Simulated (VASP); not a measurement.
# MgCd3 (P-6m2) in VASP: settings compared

The runs below take MgCd3 through single point, relaxation of cell and atoms, with LDA, BLYP+D3(BJ), r2SCAN.

Program: VASP 6.6.1. These are calculated values, not measurements. Logs are shortened: lines on timing, memory, paths and dates and some standing lists are left out, and cuts for length are marked.

## 1. The cell of the first run

It takes space group P-6m2 (No. 187, hexagonal). Conventional cell: a = 3.071 Å, b = 3.071 Å, c = 9.720 Å, α = 90.00°, β = 90.00°, γ = 120.00°. Mg (site symmetry -6m2) has 6 Cd at 3.00 Å and 6 Mg at 3.07 Å within 4.0 Å. Within 4.0 Å of Cd (site symmetry -6m2) lie 12 Cd at 3.02 to 3.07 Å. Cd (site symmetry 3m) has 3 Mg at 3.00 Å and 9 Cd at 3.02 to 3.07 Å within 4.0 Å.

## 2. Single point, LDA

The input, INCAR:

```
ALGO = Normal ; EDIFF = 1E-7
ENCUT = 520 ; ISIF = 2
ISMEAR = 1 ; LASPH = True
LCHARG = False ; LREAL = False
LWAVE = False ; NBANDS = 27
NELM = 80 ; PREC = Accurate
SIGMA = 0.1
```

The input, KPOINTS:

```
k-points
0
Gamma
  9 9 3
```

The input, POSCAR:

```
MgCd3
1.0
    3.0711151386      0.0000000028      0.0000000000
   -1.5355575717      2.6596637266      0.0000000000
    0.0000000000      0.0000000000      9.7199682855
Mg Cd
1 3
Direct
    0.0000000000      0.0000000000      0.5000000000
    0.0000000000      0.0000000000      0.0000000000
    0.6666666667      0.3333333333      0.7489731087
    0.6666666667      0.3333333333      0.2510268913
```

Potentials or basis: VASP PAW LDA potentials, release 64 (Mg, Cd).

Run with:

```bash
> cat potpaw_LDA.64/Mg/POTCAR potpaw_LDA.64/Cd/POTCAR > POTCAR
> mpirun -np 1 vasp_std > vasp.out
```

OUTCAR:

```text
EDIFF = 1E-7
   ENCUT = 520
   ISIF = 2
   ISMEAR = 1
   LASPH = True
   LREAL = False
   NELM = 80
   PREC = Accurate

 ion  position               nearest neighbor table
   1  0.000  0.000  0.500-   3 3.00   4 3.00   3 3.00   4 3.00   3 3.00   4 3.00
   2  0.000  0.000  0.000-   3 3.02   4 3.02   3 3.02   4 3.02   3 3.02   4 3.02
   3  0.667  0.333  0.749-   1 3.00   1 3.00   1 3.00   2 3.02   2 3.02   2 3.02
   4  0.667  0.333  0.251-   1 3.00   1 3.00   1 3.00   2 3.02   2 3.02   2 3.02

  LATTYP: Found a hexagonal cell.
 ALAT       =     3.0711151386
 C/A-ratio  =     3.1649638150

  Lattice vectors:

 A1 = (   3.0711151386,   0.0000000028,   0.0000000000)
 A2 = (  -1.5355575717,   2.6596637266,   0.0000000000)
 A3 = (   0.0000000000,   0.0000000000,   9.7199682855)

Analysis of symmetry for initial positions (statically):
=====================================================================
 Subroutine PRICEL returns:
 Original cell was already a primitive cell.

 Routine SETGRP: Setting up the symmetry group for a
 hexagonal supercell.

 Subroutine GETGRP returns: Found 12 space group operations
 (whereof 12 operations were pure point group operations)
 out of a pool of 24 trial point group operations.

The static configuration has the point symmetry D_3h.

Analysis of symmetry for dynamics (positions and initial velocities):
=====================================================================
 Subroutine PRICEL returns:
 Original cell was already a primitive cell.

 Routine SETGRP: Setting up the symmetry group for a
 hexagonal supercell.

 Subroutine GETGRP returns: Found 12 space group operations
 (whereof 12 operations were pure point group operations)
 out of a pool of 24 trial point group operations.

The dynamic configuration has the point symmetry D_3h.

 Subroutine INISYM returns: Found 12 space group operations
 (whereof 12 operations are pure point group operations),
 and found     1 'primitive' translations

----------------------------------------------------------------------------------------

                                     Primitive cell

  volume of cell :      79.3940

  direct lattice vectors                    reciprocal lattice vectors
     3.071115139  0.000000003  0.000000000     0.325614623  0.187993691  0.000000000
    -1.535557572  2.659663727  0.000000000    -0.000000000  0.375987381  0.000000000
     0.000000000  0.000000000  9.719968286     0.000000000  0.000000000  0.102880994

  length of vectors
     3.071115139  3.071115139  9.719968286     0.375987381  0.375987381  0.102880994

  position of ions in fractional coordinates (direct lattice)
     0.000000000  0.000000000  0.500000000
     0.000000000  0.000000000  0.000000000
     0.666666667  0.333333333  0.748973109
     0.666666667  0.333333333  0.251026891

  ion indices of the primitive-cell ions
   primitive index   ion index
                 1           1
                 2           2
                 3           3
                 4           4

----------------------------------------------------------------------------------------

 KPOINTS: k-points

Automatic generation of k-mesh.
 Grid dimensions read from file:
 generate k-points for:    9    9    3

 Generating k-lattice:

  Cartesian coordinates                     Fractional coordinates (reciprocal lattice)
     0.036179403  0.020888188  0.000000000     0.111111111 -0.000000000  0.000000000
    -0.000000000  0.041776376  0.000000000     0.000000000  0.111111111  0.000000000
     0.000000000  0.000000000  0.034293665     0.000000000  0.000000000  0.333333333

  Length of vectors
     0.041776376  0.041776376  0.034293665

  Shift w.r.t. Gamma in fractional coordinates (k-lattice)
     0.000000000  0.000000000  0.000000000

 Subroutine IBZKPT returns following result:
 ===========================================

 Found     24 irreducible k-points:

 Following reciprocal coordinates:
            Coordinates               Weight
  0.000000  0.000000  0.000000      1.000000
  0.111111  0.000000  0.000000      6.000000
  0.222222  0.000000  0.000000      6.000000
  0.333333  0.000000  0.000000      6.000000
  0.444444  0.000000  0.000000      6.000000
  0.111111  0.111111  0.000000      6.000000
[... 16 lines left out ...]
  0.333333  0.222222  0.333333     24.000000
  0.333333  0.333333  0.333333      4.000000
   k-points           NKPTS =     24   k-points in BZ     NKDIM =     24   number of bands    NBANDS=     27
   number of dos      NEDOS =    301   number of ions     NIONS =      4
   total plane-waves  NPLWV =  41472
   dimension x,y,z NGX =    24 NGY =   24 NGZ =   72
   dimension x,y,z NGXF=    48 NGYF=   48 NGZF=  144
   ions per type =               1   3
   NGX,Y,Z   is equivalent  to a cutoff of  12.99, 12.99, 12.31 a.u.
   NGXF,Y,Z  is equivalent  to a cutoff of  25.98, 25.98, 24.63 a.u.
 SYSTEM =  unknown system
   PREC   = accura    normal or accurate (medium, high low for compatibility)
   ISTART =      0    job   : 0-new  1-cont  2-samecut
   ICHARG =      2    charge: 1-file 2-atom 10-const
   ISPIN  =      1    spin polarized calculation?
   LNONCOLLINEAR =      F non collinear calculations
   LSORBIT =      F    spin-orbit coupling
   LASPH  =      T    aspherical Exc in radial PAW
   ENCUT  =  520.0 eV  38.22 Ry    6.18 a.u.   5.71  5.71 18.07*2*pi/ulx,y,z
   NELM   =     80;   NELMIN=  2; NELMDL= -5     # of ELM steps
   EDIFF  = 0.1E-06   stopping-criterion for ELM
   LREAL  =      F    real-space projection
   EDIFFG = 0.1E-05   stopping-criterion for IOM
   NSW    =      0    number of steps for IOM
   IBRION =     -1    ionic relax: 0-MD 1-quasi-New 2-CG
   NFREE  =      0    steps in history (QN), initial steepest desc. (CG)
   ISIF   =      2    stress and relaxation
   ISYM   =      2    0-nonsym 1-usesym 2-fastsym
   POTIM  = 0.5000    time-step for ionic-motion
   TEBEG  =    0.0;   TEEND  =   0.0 temperature during run
   PSTRESS=    0.0 pullay stress
   NELECT =      38.0000    total number of electrons
   NUPDOWN=      -1.0000    fix difference up-down
   EMIN   =  10.00;   EMAX   =-10.00  energy-range for DOS
   EFERMI =   0.00;   METHOD = LEGACY
   ISMEAR =     1;   SIGMA  =   0.10  broadening in eV -4-tet -1-fermi 0-gaus
   EFERMI_NEDOS =   21; number of points for ismear=-14 and -15
   IALGO  =     38    algorithm
   IMIX   =      4    mixing-type and parameters
     AMIX     =   0.40;   BMIX     =  1.00
     AMIX_MAG =   1.60;   BMIX_MAG =  1.00
  volume/ion in A,a.u.               =      19.85       133.94
  Fermi-wavevector in a.u.,A,eV,Ry     =   1.280580  2.419946 22.312001  1.639886
  Thomas-Fermi vector in A             =   2.413000
   LORBIT       =      0    0 simple, 1 ext, 2 COOP (PROOUT), +10 PAW based schemes
   GGA     = CA    functional components
   LHFCALC =     F    Hartree Fock is set to
   AEXX    =    0.0000 exact exchange contribution
   IVDW    =     0    specifies the selected vdW correction
   LEPSILON=     F    determine dielectric tensor
   LRPA    =     F    only Hartree local field effects (RPA)
 non-spin polarized calculation
 Methfessel and Paxton  Order N= 1 SIGMA  =   0.10
  energy-cutoff  :      520.00
  volume of cell :       79.39
 maximum number of plane-waves:      2152
 NGX is ok and might be reduce to    24
   NGX = 11   NGY = 11   NGZ = 37

 number of electron      38.0000006 magnetization

 Free energy of the ion-electron system (eV)
  ---------------------------------------------------
  ext. energy  EPLUGINS =         0.00000000
  ---------------------------------------------------
  free energy    TOTEN  =        -6.58562687 eV

  energy without entropy =       -6.58585291  energy(sigma->0) =       -6.58570222

 E-fermi :   3.3531     XC(G=0): -11.1689

 val. band max:        3.2861912121   @ k =   0.2222   0.0000   0.0000
 cond. band min:       3.3653489284   @ k =   0.3333   0.3333   0.3333
 fundamental gap:      0.0791577163
 Fermi energy:         3.3531327527

 k-point     1 :       0.0000    0.0000    0.0000
  band No.  band energies     occupation
      1      -6.5918      2.00000
      2      -6.3236      2.00000
      3      -6.0887      2.00000
      4      -6.0039      2.00000
      5      -6.0039      2.00000
      6      -5.9730      2.00000
[... 19 lines left out ...]
     26      16.6612      0.00000
     27      16.6612      0.00000

 k-point     2 :       0.1111    0.0000    0.0000
  band No.  band energies     occupation
      1      -6.5051      2.00000
      2      -6.2339      2.00000
      3      -6.0907      2.00000
      4      -6.0156      2.00000
      5      -6.0037      2.00000
      6      -5.9146      2.00000
[... 19 lines left out ...]
     26      14.3190      0.00000
     27      15.5015      0.00000

 k-point     3 :       0.2222    0.0000    0.0000
  band No.  band energies     occupation
      1      -6.4572      2.00000
      2      -6.2586      2.00000
      3      -6.1954      2.00000
      4      -6.0806      2.00000
      5      -5.9956      2.00000
      6      -5.9412      2.00000
[... 19 lines left out ...]
     26      12.2796      0.00000
     27      14.1599      0.00000

 k-point     4 :       0.3333    0.0000    0.0000
  band No.  band energies     occupation
      1      -6.5863      2.00000
      2      -6.4451      2.00000
      3      -6.3956      2.00000
      4      -6.2886      2.00000
      5      -6.1255      2.00000
      6      -5.8982      2.00000
[... 19 lines left out ...]
     26      11.7138      0.00000
     27      12.2229      0.00000
[... 516 lines left out ...]
      4      -6.1851      2.00000
      5      -6.0536      2.00000
      6      -6.0261      2.00000
[... 19 lines left out ...]
     26       9.0754      0.00000
     27      10.2095      0.00000

 k-point    23 :       0.3333    0.2222    0.3333
  band No.  band energies     occupation
      1      -6.4768      2.00000
      2      -6.3878      2.00000
      3      -6.2883      2.00000
      4      -6.2054      2.00000
      5      -6.0453      2.00000
      6      -5.9934      2.00000
[... 19 lines left out ...]
     26       8.3586      0.00000
     27       9.4253      0.00000

 k-point    24 :       0.3333    0.3333    0.3333
  band No.  band energies     occupation
      1      -6.4455      2.00000
      2      -6.3220      2.00000
      3      -6.2522      2.00000
      4      -6.0544      2.00000
      5      -6.0095      2.00000
      6      -5.9356      2.00000
[... 19 lines left out ...]
     26       7.5032      0.00000
     27       7.7548      0.00000

------------------------ aborting loop because EDIFF is reached ----------------------------------------

  FORCE on cell =-STRESS in cart. coord.  units (eV):
  Direction    XX          YY          ZZ          XY          YZ          ZX
  --------------------------------------------------------------------------------------
  -------------------------------------------------------------------------------------
  Total        0.1117036      0.1117036      0.0181590      0.0000000     -0.0000000      0.0000000
  in kB        2.2541882      2.2541882      0.3664495      0.0000000     -0.0000000      0.0000000
  external PRESSURE =       1.6249420 kB  Pullay stress =       0.0000000 kB

 VOLUME and BASIS-vectors are now :
 -----------------------------------------------------------------------------
  energy-cutoff  :      520.00
  volume of cell :       79.39
      direct lattice vectors                 reciprocal lattice vectors
     3.071115139  0.000000003  0.000000000     0.325614623  0.187993691  0.000000000
    -1.535557572  2.659663727  0.000000000    -0.000000000  0.375987381  0.000000000
     0.000000000  0.000000000  9.719968286     0.000000000  0.000000000  0.102880994

 POSITION                                       TOTAL-FORCE (eV/Angst)
 -----------------------------------------------------------------------------------
      0.00000      0.00000      4.85998        -0.000000      0.000000     -0.000000
      0.00000      0.00000      0.00000        -0.000000      0.000000     -0.000000
      1.53556      0.88655      7.27999         0.000000     -0.000000     -0.057401
      1.53556      0.88655      2.43997         0.000000     -0.000000      0.057401
 -----------------------------------------------------------------------------------
    total drift:                               -0.000000      0.000000      0.000000

  FREE ENERGIE OF THE ION-ELECTRON SYSTEM (eV)
  ---------------------------------------------------
  free  energy   TOTEN  =        -6.5856268703 eV

  energy  without entropy=       -6.5858529061  energy(sigma->0) =       -6.58570222
```

Run time: 17 s. Hardware: 1 thread of Intel Xeon 6975P-C (Granite Rapids), shared host; peak memory 0.18 GiB.

What came out:

```
Free energy            : -6.5856 eV
Pressure               : 0.2 GPa
Largest force          : 0.057 eV/Å
Band gap on the k mesh : zero (bands 19 and 20 overlap by 2.50 eV)
```

Forces in eV/Å, atoms in the order of the input:
```
Mg   0.000  0.000  0.000
Cd   0.000  0.000  0.000
Cd   0.000  0.000 -0.057
Cd   0.000  0.000  0.057
```

## 3. Single point, BLYP+D3(BJ)

This run uses another cell than the first one, of 20.76 Å³/atom.

The input, INCAR:

```
SYSTEM = MgCd3
PREC     = Accurate       ! precision mode
ENCUT    = 520            ! plane-wave cutoff, eV
EDIFF    = 1E-7           ! SCF threshold, eV
ISMEAR   = 1              ! smearing method
SIGMA    = 0.1            ! smearing width, eV
LREAL    = .False.        ! projectors in reciprocal space
LASPH    = .True.         ! aspherical terms in the spheres
NELM     = 80             ! most SCF steps
ALGO     = Normal         ! electronic algorithm
ISIF     = 2              ! what is computed and relaxed
LWAVE    = .False.        ! write WAVECAR
LCHARG   = .False.        ! write CHGCAR
GGA      = B5             ! functional
ALDAX    = 1.0          
AGGAX    = 1.0          
AGGAC    = 1.0          
ALDAC    = 0.0          
IVDW     = 12             ! dispersion correction
VDW_S6   = 1.0          
VDW_S8   = 2.6996       
VDW_A1   = 0.4298       
VDW_A2   = 4.2359       
NBANDS   = 27             ! bands
```

The input, KPOINTS:

```
regular mesh
0
Gamma
  9 9 3
  0 0 0
```

The input, POSCAR:

```
MgCd3
1.0
    3.1186862815      0.0000000029      0.0000000000
   -1.5593431432      2.7008615448      0.0000000000
    0.0000000000      0.0000000000      9.8600242532
Mg Cd
1 3
Direct
    0.0000000000      0.0000000000      0.5000000000
    0.0000000000      0.0000000000      0.0000000000
    0.6666666667      0.3333333333      0.7414497152
    0.6666666667      0.3333333333      0.2585502848
```

Potentials or basis: VASP PAW PBE potentials, release 64 (Mg, Cd).

Run with:

```bash
> cat potpaw_PBE.64/Mg/POTCAR potpaw_PBE.64/Cd/POTCAR > POTCAR
> mpirun -np 1 vasp_std > vasp.out
```

OUTCAR:

```text
SYSTEM = MgCd3
   PREC = Accurate
   ENCUT = 520
   EDIFF = 1E-7
   ISMEAR = 1
   LREAL = .False.
   LASPH = .True.
   NELM = 80
   ISIF = 2
   GGA = B5
   IVDW = 12
 IVDW          = 12

 ion  position               nearest neighbor table
   1  0.000  0.000  0.500-   3 2.98   4 2.98   3 2.98   4 2.98   3 2.98   4 2.98
   2  0.000  0.000  0.000-   3 3.12   4 3.12   3 3.12   4 3.12   3 3.12   4 3.12
   3  0.667  0.333  0.741-   1 2.98   1 2.98   1 2.98   2 3.12   2 3.12   2 3.12
   4  0.667  0.333  0.259-   1 2.98   1 2.98   1 2.98   2 3.12   2 3.12   2 3.12

  LATTYP: Found a hexagonal cell.
 ALAT       =     3.1186862815
[... 921 lines left out ...]
  --------------------------------------------------------------------------------------
  -------------------------------------------------------------------------------------
  Total       0.15518     0.15518     0.14358     0.00000    -0.00000     0.00000
  in kB       2.99368     2.99368     2.76986     0.00000    -0.00000     0.00000
  external pressure =        2.92 kB  Pullay stress =        0.00 kB

 VOLUME and BASIS-vectors are now :
 -----------------------------------------------------------------------------
  energy-cutoff  :      520.00
  volume of cell :       83.05
      direct lattice vectors                 reciprocal lattice vectors
     3.118686282  0.000000003  0.000000000     0.320647833  0.185126113  0.000000000
    -1.559343143  2.700861545  0.000000000    -0.000000000  0.370252226  0.000000000
     0.000000000  0.000000000  9.860024253     0.000000000  0.000000000  0.101419629

 POSITION                                       TOTAL-FORCE (eV/Angst)
 -----------------------------------------------------------------------------------
      0.00000      0.00000      4.93001        -0.000000     -0.000000      0.000000
      0.00000      0.00000      0.00000        -0.000000      0.000000      0.000000
      1.55934      0.90029      7.31071         0.000000     -0.000000     -0.010603
      1.55934      0.90029      2.54931        -0.000000     -0.000000      0.010603
 -----------------------------------------------------------------------------------
    total drift:                               -0.000000      0.000000      0.000000

  FREE ENERGIE OF THE ION-ELECTRON SYSTEM (eV)
  ---------------------------------------------------
  free  energy   TOTEN  =        -4.7293173745 eV

  energy  without entropy=       -4.7321266124  energy(sigma->0) =       -4.73025379
```

OSZICAR:

```text
N       E                     dE             d eps       ncg     rms          rms(c)
DAV:   1     0.280569985208E+03    0.28057E+03   -0.19466E+04  1296   0.136E+03
DAV:   2     0.665156684098E+01   -0.27392E+03   -0.26514E+03  1326   0.358E+02
DAV:   3    -0.122898028611E+01   -0.78805E+01   -0.78503E+01  1515   0.674E+01
DAV:   4    -0.125558646149E+01   -0.26606E-01   -0.26587E-01  1462   0.333E+00
DAV:   5    -0.125569740569E+01   -0.11094E-03   -0.11094E-03  1428   0.223E-01    0.495E+00
DAV:   6    -0.887416160665E+00    0.36828E+00   -0.17080E+00  1467   0.101E+01    0.407E+00
DAV:   7    -0.880768047131E+00    0.66481E-02   -0.74029E-02  1417   0.277E+00    0.258E+00
DAV:   8    -0.879640290046E+00    0.11278E-02   -0.13350E-02  1388   0.122E+00    0.249E-01
DAV:   9    -0.879737630907E+00   -0.97341E-04   -0.10188E-03  1495   0.565E-01    0.818E-02
DAV:  10    -0.879804032231E+00   -0.66401E-04   -0.18805E-04  1404   0.157E-01    0.316E-02
DAV:  11    -0.879844898642E+00   -0.40866E-04   -0.67199E-05  1371   0.103E-01    0.108E-02
DAV:  12    -0.879846023523E+00   -0.11249E-05   -0.42808E-06  1499   0.324E-02    0.234E-03
DAV:  13    -0.879846166295E+00   -0.14277E-06   -0.54543E-07  1407   0.692E-03    0.141E-03
DAV:  14    -0.879846059012E+00    0.10728E-06   -0.85017E-08   762   0.543E-03    0.303E-04
DAV:  15    -0.879846064804E+00   -0.57917E-08   -0.74293E-09   738   0.543E-04
   1 F= -.47293174E+01 E0= -.47302538E+01  d E =0.280924E-02
```

stdout:

```text
POSCAR found type information on POSCAR MgCd
 POSCAR found :  2 types and       4 ions
 scaLAPACK will be used
 -----------------------------------------------------------------------------
|                                                                             |
|                                                                             |
|     You enforced a specific xc type in the INCAR file but a different       |
|     I HOPE YOU KNOW WHAT YOU ARE DOING!                                     |
|                                                                             |
 -----------------------------------------------------------------------------

 LDA part: xc-table for (Slater(with rela. corr.)+VWN5), standard interpolation
 POSCAR, INCAR and KPOINTS ok, starting setup
 FFT: planning ... GRIDC
 FFT: planning ... GRID_SOFT
 FFT: planning ... GRID
 WAVECAR not read
 entering main loop
```

Run time: 36 s. Hardware: 1 thread of Intel Xeon 6975P-C (Granite Rapids), shared host; peak memory 0.23 GiB.

Results:

| Property | Result |
| --- | --- |
| Free energy | -4.7293 eV |
| Pressure | 0.3 GPa |
| Largest force | 0.011 eV/Å |
| Band gap on the k mesh | zero (bands 19 and 20 overlap by 2.54 eV) |
| Dispersion energy per atom | -0.962 eV |

Forces in eV/Å, atoms in the order of the input:
```
Mg   0.000  0.000  0.000
Cd   0.000  0.000  0.000
Cd   0.000  0.000 -0.011
Cd   0.000  0.000  0.011
```

Levels at points of the mesh, in eV from the Fermi level:
| k point | band 16 | band 17 | band 18 | band 19 | band 20 | band 21 | band 22 | band 23 |
| --- | --- | --- | --- | --- | --- | --- | --- | --- |
| (0.00, 0.00, 0.00) | -8.54 | -7.09 | -6.55 | -2.00 | -0.85 | 6.29 | 7.29 | 11.46 |

Caveat: the PAW data sets were made with another functional, which shifts forces and pressure a little.

[end of part 1 of 2]

The gap in the log of VASP goes by the Fermi energy; the results here count the filled bands.